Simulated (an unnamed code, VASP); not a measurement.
# Cross-check of ZrO2 (Cubic zirconia) between VASP and the unnamed code, part 2 of 3

Aim: how closely do two programs agree when they are given the same cell, functional and k mesh? The cell is taken from a series of runs on this material, whose earlier steps may have relaxed, scaled, displaced or heated it; both programs get it as it stands.

VASP 6.6.1 and the unnamed code.

So far: Set-up; the unnamed code: zone-centre phonons, LDA, pair 1.

## (3) VASP: zone-centre phonons, LDA, pair 1

Level of this step: LDA; plane waves and PAW (O, Zr_sv) (VASP).

The same cell, functional (in two slightly different forms) and mesh now go to VASP, with its own data sets.

Lines of VASP's logs that name or quote its potential files are left out.

The input, INCAR:

```
SYSTEM = ZrO2
PREC = Accurate
ENCUT = 600
EDIFF = 1E-08
NELM = 120
ISMEAR = 0
SIGMA = 0.01
LREAL = .FALSE.
ALGO = Normal
GGA = PW92
NBANDS = 18
LASPH = .TRUE.
LORBIT = 11
LWAVE = .FALSE.
LCHARG = .FALSE.
ISIF = 2
IBRION = 8
LEPSILON = .TRUE.
GGA_COMPAT = .FALSE.
EFERMI = MIDGAP
KPAR = 2
```

The input, POSCAR:

```
ZrO2
1.0
    0.0000000000      2.5220805699      2.4629721339
    2.5220805699      0.0000000000      2.4629721339
    2.5220805699      2.5220805699      0.0000000000
O Zr
2 1
Direct
    0.2500000000      0.2500000000      0.2500000000
    0.7500000000      0.7500000000      0.7500000000
    0.0000000000      0.0000000000      0.0000000000
```

The input, KPOINTS:

```
Automatic mesh
0
Gamma
8 8 8
0 0 0
```

The projector-augmented-wave data sets are O and Zr_sv (LDA family, release 64).

Started as:

```bash
mpirun -np 2 vasp_std
```

The log of the run:

```text
[banner, memory and clock lines left out]
running    2 mpi-ranks, on    1 nodes
 distrk:  each k-point on    1 cores,    2 groups
 distr:  one band on    1 cores,    1 groups

 POSCAR found type information on POSCAR O Zr
 POSCAR found :  2 types and       3 ions
|                                                                             |
|               ----> ADVICE to this user running VASP <----                  |
|                                                                             |
|     You enforced a specific xc type in the INCAR file but a different       |
|     [... a line on the potential file left out ...]
|     I HOPE YOU KNOW WHAT YOU ARE DOING!                                     |
|                                                                             |

 LDA part: xc-table for (Slater(with rela. corr.)+PW92), standard interpolation
 POSCAR, INCAR and KPOINTS ok, starting setup
 FFT: planning ... GRIDC
 FFT: planning ... GRID_SOFT
 FFT: planning ... GRID
 WAVECAR not read
 entering main loop
       N       E                     dE             d eps       ncg     rms          rms(c)
DAV:   1     0.201049301358E+03    0.20105E+03   -0.15595E+04  2124   0.154E+03
DAV:   2    -0.274416706550E+02   -0.22849E+03   -0.22179E+03  2596   0.382E+02
DAV:   3    -0.371713130513E+02   -0.97296E+01   -0.96854E+01  2876   0.763E+01
DAV:   4    -0.374789650076E+02   -0.30765E+00   -0.30742E+00  2872   0.103E+01
DAV:   5    -0.374838011036E+02   -0.48361E-02   -0.48357E-02  2752   0.131E+00    0.272E+01
DAV:   6    -0.315071855237E+02    0.59766E+01   -0.24477E+01  2216   0.414E+01    0.100E+01
DAV:   7    -0.314232486020E+02    0.83937E-01   -0.12966E+00  2882   0.836E+00    0.784E+00
DAV:   8    -0.313659683153E+02    0.57280E-01   -0.23315E-01  2184   0.452E+00    0.120E+00
DAV:   9    -0.313609173657E+02    0.50509E-02   -0.32417E-02  2460   0.134E+00    0.480E-01
DAV:  10    -0.313609369099E+02   -0.19544E-04   -0.42081E-03  2222   0.662E-01    0.248E-01
DAV:  11    -0.313608616189E+02    0.75291E-04   -0.90412E-04  2162   0.299E-01    0.809E-02
DAV:  12    -0.313608342802E+02    0.27339E-04   -0.10641E-04  2270   0.926E-02    0.784E-03
DAV:  13    -0.313608343006E+02   -0.20395E-07   -0.27900E-06  2618   0.158E-02    0.468E-03
DAV:  14    -0.313608342273E+02    0.73266E-07   -0.29913E-07  2710   0.418E-03    0.422E-03
DAV:  15    -0.313608342088E+02    0.18490E-07   -0.52398E-08  2290   0.231E-03    0.418E-04
DAV:  16    -0.313608342083E+02    0.55479E-09   -0.36527E-09  1090   0.505E-04
   1 F= -.31360834E+02 E0= -.31360834E+02  d E =0.000000E+00
 Linear response reoptimize wavefunctions to high precision
DAV:   1    -0.313608342082E+02    0.94587E-10   -0.25814E-09  2020   0.331E-04
DAV:   2    -0.313608342082E+02   -0.36835E-10   -0.87756E-11  1074   0.562E-05
 Linear response G [H, r] |phi>, progress :
  Direction:   1
       N       E                     dE             d eps       ncg     rms
RMM:   1    -0.901894183679E+02   -0.90189E+02    0.72225E+02  4739   0.160E+02
RMM:   2    -0.915975748449E+02   -0.14082E+01   -0.20047E+01  3786   0.295E+01
RMM:   3    -0.932034363114E+02   -0.16059E+01   -0.10267E+01  4674   0.977E+00
RMM:   4    -0.933949375360E+02   -0.19150E+00   -0.14824E+00  4965   0.390E+00
RMM:   5    -0.934347352089E+02   -0.39798E-01   -0.26955E-01  4989   0.142E+00
RMM:   6    -0.934413247761E+02   -0.65896E-02   -0.48719E-02  4990   0.579E-01
RMM:   7    -0.934427893849E+02   -0.14646E-02    0.56012E-02  4816   0.240E-01
RMM:   8    -0.934430317056E+02   -0.24232E-03    0.12582E-02  4825   0.114E-01
RMM:   9    -0.934431060290E+02   -0.74323E-04    0.21774E-02  4849   0.567E-02
RMM:  10    -0.934431310980E+02   -0.25069E-04    0.14670E-02  4814   0.299E-02
RMM:  11    -0.934431407903E+02   -0.96923E-05    0.96139E-03  4781   0.160E-02
RMM:  12    -0.934431405490E+02    0.24131E-06    0.62480E-03  4677   0.884E-03
RMM:  13    -0.934431436687E+02   -0.31197E-05    0.43857E-03  4507   0.503E-03
RMM:  14    -0.934431423445E+02    0.13242E-05    0.29042E-03  4255   0.294E-03
RMM:  15    -0.934431433104E+02   -0.96594E-06    0.19990E-03  3927   0.176E-03
RMM:  16    -0.934431424957E+02    0.81471E-06    0.13163E-03  3627   0.109E-03
RMM:  17    -0.934431428061E+02   -0.31040E-06    0.89261E-04  3389   0.700E-04
RMM:  18    -0.934431423843E+02    0.42180E-06    0.59108E-04  3184   0.476E-04
RMM:  19    -0.934431424802E+02   -0.95885E-07    0.39882E-04  3021   0.345E-04
RMM:  20    -0.934431422581E+02    0.22211E-06    0.26982E-04  2872   0.268E-04
RMM:  21    -0.934431423186E+02   -0.60517E-07    0.18095E-04  2736   0.223E-04
RMM:  22    -0.934431422939E+02    0.24743E-07    0.12540E-04  2654   0.196E-04
RMM:  23    -0.934431423613E+02   -0.67428E-07    0.83748E-05  2594   0.180E-04
RMM:  24    -0.934431424430E+02   -0.81690E-07    0.59805E-05  2512   0.169E-04
[...]
change of polarisation eV/A/(eV/A) component  2 :     0.003     0.842     0.005
 dielectric tensor                  component  2 :     0.018     5.861     0.029
 Linear response to external field, progress :
  Direction:   3
       N       E                     dE             d eps       ncg     rms          rms(c)
RMM:   1    -0.406385973304E+00   -0.40639E+00   -0.16720E+00  4618   0.384E+00
[...]
first order change of Fermi-energy  -0.87297E-04
 force on displaced ion       1 direction 1 : -11.642  -0.000   0.000
 Born effective charge ion    1 direction 1 :  -2.900   0.000   0.000
 Linear response progress:
  Degree of freedom:   2/  4
       N       E                     dE             d eps       ncg     rms          rms(c)
RMM:   1    -0.371219473607E+00   -0.37122E+00    0.17086E-01  7655   0.355E+00
RMM:   2    -0.358339898813E+00    0.12880E-01   -0.10988E-02  6271   0.684E-01    0.220E-01
RMM:   3    -0.359807177412E+00   -0.14673E-02   -0.24149E-03  6726   0.258E-01    0.118E-01
RMM:   4    -0.361684493994E+00   -0.18773E-02   -0.87100E-04  6637   0.175E-01    0.239E-02
RMM:   5    -0.361800788250E+00   -0.11629E-03   -0.31578E-04  7854   0.614E-02    0.677E-03
RMM:   6    -0.361837029438E+00   -0.36241E-04   -0.41526E-05  8103   0.223E-02    0.432E-03
RMM:   7    -0.361819225510E+00    0.17804E-04   -0.85784E-06  7794   0.103E-02    0.127E-03
RMM:   8    -0.361832158638E+00   -0.12933E-04   -0.40447E-07  7987   0.476E-03    0.627E-04
RMM:   9    -0.361836824308E+00   -0.46657E-05   -0.37342E-06  8343   0.231E-03    0.200E-04
RMM:  10    -0.361837404251E+00   -0.57994E-06   -0.28337E-06  8454   0.110E-03    0.101E-04
RMM:  11    -0.361836686725E+00    0.71753E-06   -0.13489E-06  8543   0.572E-04    0.481E-05
RMM:  12    -0.361836776186E+00   -0.89461E-07   -0.10843E-06  8515   0.295E-04    0.276E-05
RMM:  13    -0.361836977408E+00   -0.20122E-06   -0.40163E-07  8482   0.162E-04    0.976E-06
RMM:  14    -0.361836967148E+00    0.10260E-07   -0.27614E-07  8681   0.861E-05    0.591E-06
RMM:  15    -0.361836994222E+00   -0.27074E-07   -0.11903E-07  8482   0.478E-05    0.260E-06
RMM:  16    -0.361837006172E+00   -0.11949E-07   -0.95421E-08  8351   0.275E-05    0.863E-07
RMM:  17    -0.361837005988E+00    0.18382E-09   -0.25796E-08  7810   0.161E-05    0.751E-07
 first order change of Fermi-energy   0.20154E-03
 force on displaced ion       1 direction 3 :  -0.000  -0.000 -13.057
 Born effective charge ion    1 direction 3 :   0.000   0.000  -2.826
 Linear response progress:
  Degree of freedom:   3/  4
       N       E                     dE             d eps       ncg     rms          rms(c)
RMM:   1    -0.709595950112E+00   -0.70960E+00    0.18655E+00  4241   0.122E+01
RMM:   2    -0.663915516184E+00    0.45680E-01   -0.99374E-02  5283   0.223E+00    0.208E-01
RMM:   3    -0.665868183156E+00   -0.19527E-02   -0.30801E-02  6192   0.647E-01    0.781E-02
RMM:   4    -0.667547847499E+00   -0.16797E-02   -0.90559E-03  7911   0.276E-01    0.439E-02
RMM:   5    -0.667876384474E+00   -0.32854E-03   -0.69030E-04  7852   0.983E-02    0.136E-02
RMM:   6    -0.667856291724E+00    0.20093E-04   -0.13208E-04  8111   0.426E-02    0.307E-03
RMM:   7    -0.667837240114E+00    0.19052E-04   -0.24041E-05  8226   0.191E-02    0.148E-03
RMM:   8    -0.667836337865E+00    0.90225E-06   -0.14443E-05  8250   0.931E-03    0.127E-03
RMM:   9    -0.667837542348E+00   -0.12045E-05   -0.16797E-05  7989   0.533E-03    0.219E-04
RMM:  10    -0.667837664179E+00   -0.12183E-06   -0.92627E-06  8546   0.296E-03    0.741E-05
RMM:  11    -0.667837983789E+00   -0.31961E-06   -0.87485E-06  8729   0.181E-03    0.100E-04
RMM:  12    -0.667837923902E+00    0.59887E-07   -0.38251E-06  8567   0.114E-03    0.987E-05
RMM:  13    -0.667837231884E+00    0.69202E-06   -0.52783E-06  8139   0.802E-04    0.126E-04
RMM:  14    -0.667838708898E+00   -0.14770E-05   -0.18481E-06  7944   0.602E-04    0.761E-05
RMM:  15    -0.667840149549E+00   -0.14407E-05   -0.28654E-06  8224   0.433E-04    0.612E-05
RMM:  16    -0.667841188904E+00   -0.10394E-05   -0.74674E-07  8118   0.324E-04    0.523E-05
RMM:  17    -0.667844042447E+00   -0.28535E-05   -0.16495E-06  6992   0.311E-04    0.681E-05
RMM:  18    -0.667843019992E+00    0.10225E-05   -0.20633E-07  7211   0.200E-04    0.300E-05
RMM:  19    -0.667842477347E+00    0.54265E-06   -0.95589E-07  7436   0.151E-04    0.964E-06
RMM:  20    -0.667842323975E+00    0.15337E-06   -0.42402E-08  8332   0.108E-04    0.612E-06
RMM:  21    -0.667842446472E+00   -0.12250E-06   -0.56262E-07  8480   0.826E-05    0.424E-06
RMM:  22    -0.667842496772E+00   -0.50300E-07    0.33644E-08  7796   0.646E-05    0.265E-06
RMM:  23    -0.667842651177E+00   -0.15440E-06   -0.37261E-07  7763   0.517E-05    0.813E-07
RMM:  24    -0.667842648810E+00    0.23673E-08    0.74363E-08  7812   0.398E-05    0.792E-07
 first order change of Fermi-energy   0.14099E-03
 force on displaced ion       3 direction 1 :  -6.927   0.000   0.000
 Born effective charge ion    3 direction 1 :   5.799   0.000   0.000
 Linear response progress:
  Degree of freedom:   4/  4
       N       E                     dE             d eps       ncg     rms          rms(c)
RMM:   1    -0.709672415981E+00   -0.70967E+00    0.18226E+00  2693   0.121E+01
RMM:   2    -0.665107945068E+00    0.44564E-01   -0.95796E-02  3285   0.215E+00    0.209E-01
RMM:   3    -0.667161850304E+00   -0.20539E-02   -0.30829E-02  3741   0.632E-01    0.780E-02
RMM:   4    -0.668893760907E+00   -0.17319E-02   -0.92856E-03  4706   0.272E-01    0.447E-02
RMM:   5    -0.669192778955E+00   -0.29902E-03   -0.63261E-04  4666   0.962E-02    0.111E-02
RMM:   6    -0.669180176515E+00    0.12602E-04   -0.13807E-04  4858   0.410E-02    0.341E-03
RMM:   7    -0.669163411109E+00    0.16765E-04   -0.26138E-05  4877   0.184E-02    0.139E-03
RMM:   8    -0.669162651993E+00    0.75912E-06   -0.94775E-06  4902   0.885E-03    0.114E-03
RMM:   9    -0.669162921914E+00   -0.26992E-06    0.29574E-07  4736   0.519E-03    0.257E-04
RMM:  10    -0.669163098891E+00   -0.17698E-06    0.22337E-06  4938   0.284E-03    0.119E-04
RMM:  11    -0.669163450467E+00   -0.35158E-06    0.13457E-06  5041   0.177E-03    0.496E-05
RMM:  12    -0.669163292836E+00    0.15763E-06    0.15770E-06  5089   0.113E-03    0.847E-05
RMM:  13    -0.669163905222E+00   -0.61239E-06    0.15658E-06  5075   0.787E-04    0.916E-05
RMM:  14    -0.669164576893E+00   -0.67167E-06    0.15351E-06  5016   0.552E-04    0.958E-05
RMM:  15    -0.669164786018E+00   -0.20912E-06    0.14366E-06  5131   0.402E-04    0.105E-04
RMM:  16    -0.669165023300E+00   -0.23728E-06    0.12392E-06  5005   0.296E-04    0.105E-04
 first order change of Fermi-energy  -0.28356E-03
 force on displaced ion       3 direction 3 :   0.000   0.000  -6.897
 Born effective charge ion    3 direction 3 :   0.000   0.000   5.651
 Born effective charges drift removed
 Linear response finished
```

(Part 2 of 3 ends here.)

[Lines on the potential files, build, host, timing and source positions are cut from VASP's logs without a mark.]

[Logs are printed without paths, hosts, clocks, repeated set-up lines and the standing remarks that a program may print on its own settings, such as how far it seeks lower states.]

[Hosts, paths, dates, database ids (printed as entryN), source tags and the programs' standing remarks are cut or masked in the printed files.]

[VASP runs that did not converge can be left out without a line of their own.]
